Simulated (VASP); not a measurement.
# SiC2N4 (Pn-3m) in VASP: further runs, part 2 of 2

VASP 6.6.1. Earlier steps stand in the parts before.

### Step 4. Relaxation of the atoms, PBEsol (19.92 Å³/atom)

This run uses another cell than the first one, of 19.92 Å³/atom.

INCAR reads:

```
  ALGO = Normal
  EDIFF = 1E-7
  EDIFFG = -0.01
  ENCUT = 520
  GGA = PS
  IBRION = 2
  ISIF = 2
  ISMEAR = 0
  LASPH = T
  LCHARG = F
  LREAL = F
  LWAVE = F
  NELM = 80
  NSW = 50
  PREC = Accurate
  SIGMA = 0.02
```

KPOINTS reads:

```
k-points
0
Gamma
  4 4 4
```

POSCAR reads:

```
SiC2N4
1.0
    6.5328954539      0.0000000000      0.0000000000
    0.0000000000      6.5328954539      0.0000000000
    0.0000000000      0.0000000000      6.5328954539
Si C N
2 4 8
Direct
    0.5000000000      0.5000000000      0.5000000000
    0.0000000000      0.0000000000      0.0000000000
    0.7500000000      0.2500000000      0.2500000000
    0.2500000000      0.2500000000      0.7500000000
    0.7500000000      0.7500000000      0.7500000000
    0.2500000000      0.7500000000      0.2500000000
    0.1451477386      0.8548522614      0.1451477386
    0.6451477386      0.6451477386      0.6451477386
    0.8548522614      0.8548522614      0.8548522614
    0.3548522614      0.6451477386      0.3548522614
    0.3548522614      0.3548522614      0.6451477386
    0.6451477386      0.3548522614      0.3548522614
    0.1451477386      0.1451477386      0.8548522614
    0.8548522614      0.1451477386      0.1451477386
```

Potentials or basis: VASP PAW PBE potentials, release 64 (Si, C, N).

Launch:

```
$ cat potpaw_PBE.64/Si/POTCAR potpaw_PBE.64/C/POTCAR potpaw_PBE.64/N/POTCAR > POTCAR
$ mpirun -np 1 vasp_std > vasp.out
```

OUTCAR:

```text
EDIFF = 1E-7
   EDIFFG = -0.01
   ENCUT = 520
   GGA = PS
   IBRION = 2
   ISIF = 2
   ISMEAR = 0
   LASPH = T
   LREAL = F
   NELM = 80
   NSW = 50
   PREC = Accurate

 ion  position               nearest neighbor table
   1  0.500  0.500  0.500-   8 1.64  10 1.64  11 1.64  12 1.64
   2  0.000  0.000  0.000-   7 1.64   9 1.64  13 1.64  14 1.64
   3  0.750  0.250  0.250-  12 1.19  14 1.19
   4  0.250  0.250  0.750-  11 1.19  13 1.19
   5  0.750  0.750  0.750-   8 1.19   9 1.19
   6  0.250  0.750  0.250-   7 1.19  10 1.19
   7  0.145  0.855  0.145-   6 1.19   2 1.64
   8  0.645  0.645  0.645-   5 1.19   1 1.64
   9  0.855  0.855  0.855-   5 1.19   2 1.64
  10  0.355  0.645  0.355-   6 1.19   1 1.64
  11  0.355  0.355  0.645-   4 1.19   1 1.64
  12  0.645  0.355  0.355-   3 1.19   1 1.64
  13  0.145  0.145  0.855-   4 1.19   2 1.64
  14  0.855  0.145  0.145-   3 1.19   2 1.64

  LATTYP: Found a simple cubic cell.
 ALAT       =     6.5328954539

  Lattice vectors:

 A1 = (   6.5328954539,   0.0000000000,   0.0000000000)
 A2 = (   0.0000000000,   6.5328954539,   0.0000000000)
 A3 = (   0.0000000000,   0.0000000000,   6.5328954539)

Analysis of symmetry for initial positions (statically):
=====================================================================
[... 176 lines left out ...]

 number of electron      64.0000030 magnetization

 Free energy of the ion-electron system (eV)
  ---------------------------------------------------
  ext. energy  EPLUGINS =         0.00000000
  ---------------------------------------------------
  free energy    TOTEN  =      -121.32811843 eV

  energy without entropy =     -121.32811843  energy(sigma->0) =     -121.32811843

------------------------ aborting loop because EDIFF is reached ----------------------------------------

  FORCE on cell =-STRESS in cart. coord.  units (eV):
  Direction    XX          YY          ZZ          XY          YZ          ZX
  --------------------------------------------------------------------------------------
  -------------------------------------------------------------------------------------
  Total       14.0094540     14.0094540     14.0094540      0.0000000     -0.0000000      0.0000000
  in kB       80.5034826     80.5034826     80.5034826      0.0000000     -0.0000000      0.0000000
  external PRESSURE =      80.5034826 kB  Pullay stress =       0.0000000 kB
[... 83 lines left out ...]
--------------------------------------- Ionic step        3  -------------------------------------------

 number of electron      64.0000029 magnetization

 Free energy of the ion-electron system (eV)
  ---------------------------------------------------
  ext. energy  EPLUGINS =         0.00000000
  ---------------------------------------------------
  free energy    TOTEN  =      -121.34504785 eV

  energy without entropy =     -121.34504785  energy(sigma->0) =     -121.34504785

 E-fermi :  -1.3226     XC(G=0):  -6.5469

 val. band max:       -1.4430916883   @ k =   0.0000   0.0000   0.0000
 cond. band min:       2.8936164183   @ k =   0.2500   0.2500   0.2500
 fundamental gap:      4.3367081067
 Fermi energy:        -1.3226382149

 k-point     1 :       0.0000    0.0000    0.0000
  band No.  band energies     occupation
      1     -19.9608      2.00000
      2     -19.5027      2.00000
      3     -19.5027      2.00000
      4     -19.5027      2.00000
      5     -18.5545      2.00000
      6     -17.7115      2.00000
[... 460 lines left out ...]
  FREE ENERGIE OF THE ION-ELECTRON SYSTEM (eV)
  ---------------------------------------------------
  free  energy   TOTEN  =      -121.3450478454 eV

  energy  without entropy=     -121.3450478454  energy(sigma->0) =     -121.34504785

 reached required accuracy - stopping structural energy minimisation
```

CONTCAR:

```text
SiC2N4
   1.00000000000000
     6.5328954539000001    0.0000000000000000    0.0000000000000000
     0.0000000000000000    6.5328954539000001    0.0000000000000000
     0.0000000000000000    0.0000000000000000    6.5328954539000001
  Si              C               N
     2     4     8
Direct
[... 18 lines left out ...]
  0.00000000E+00  0.00000000E+00  0.00000000E+00
  0.00000000E+00  0.00000000E+00  0.00000000E+00
  0.00000000E+00  0.00000000E+00  0.00000000E+00
  0.00000000E+00  0.00000000E+00  0.00000000E+00
  0.00000000E+00  0.00000000E+00  0.00000000E+00
  0.00000000E+00  0.00000000E+00  0.00000000E+00
  0.00000000E+00  0.00000000E+00  0.00000000E+00
  0.00000000E+00  0.00000000E+00  0.00000000E+00
  0.00000000E+00  0.00000000E+00  0.00000000E+00
  0.00000000E+00  0.00000000E+00  0.00000000E+00
  0.00000000E+00  0.00000000E+00  0.00000000E+00
```

It took 6.6 min on 1 thread of Oxide Virtual Turin-like, shared host; peak memory 0.37 GiB.

What came out:

```yaml
Free_energy: -121.3450 eV
Energy_gained_by_relaxing: 1.2 meV/atom
Ionic_steps: 3
Pressure_after_relaxing: 7.6 GPa
Band_gap_on_the_k_mesh: 4.34 eV (least direct gap 4.35 eV)
```

The path:
| step | energy change (eV) | largest force (eV/Å) | pressure (GPa) |
| --- | --- | --- | --- |
| 1 | 0.0000 | 0.8130 | 8.05 |
| 2 | 0.6730 | 4.9895 | 5.19 |
| 3 | -0.0169 | 0.0019 | 7.56 |

Final structure:
```
Si C N
1.0
     6.53290    0.00000    0.00000
     0.00000    6.53290    0.00000
     0.00000    0.00000    6.53290
Si C N
2 4 8
Direct
  0.50000 0.50000 0.50000
  0.00000 0.00000 0.00000
  0.75000 0.25000 0.25000
  0.25000 0.25000 0.75000
  0.75000 0.75000 0.75000
  0.25000 0.75000 0.25000
  0.14469 0.85531 0.14469
  0.64469 0.64469 0.64469
  0.85531 0.85531 0.85531
  0.35531 0.64469 0.35531
  0.35531 0.35531 0.64469
  0.64469 0.35531 0.35531
  0.14469 0.14469 0.85531
  0.85531 0.14469 0.14469
```

Caveat: the PAW data sets were made with another functional, which shifts forces and pressure a little. A k mesh can miss the band edges.

### Step 5. The runs side by side

```tsv
task	cell	cutoff (eV)	gap on the mesh (eV)	pressure (GPa)
single point	a = 6.884 Å, 14 atoms, atomic positions A	520	4.03	-8.3
relaxation of cell and atoms	relaxed from a = 6.684 Å, 14 atoms, atomic positions B	600	4.22	0.0
relaxation of the atoms	atoms relaxed from a = 6.533 Å, 14 atoms, atomic positions C	520	4.34	7.6
```

Alike in all rows: level PBEsol; potentials or basis VASP PAW PBE potentials, release 64 (Si, C, N); no spin polarisation; k mesh 4 × 4 × 4; smearing gaussian 0.02 eV.

Caveats: the PAW data sets were made with another functional, which shifts forces and pressure a little; the cell stands under tension (at least some runs).

Absolute energies hang on the potentials; compare differences alone.
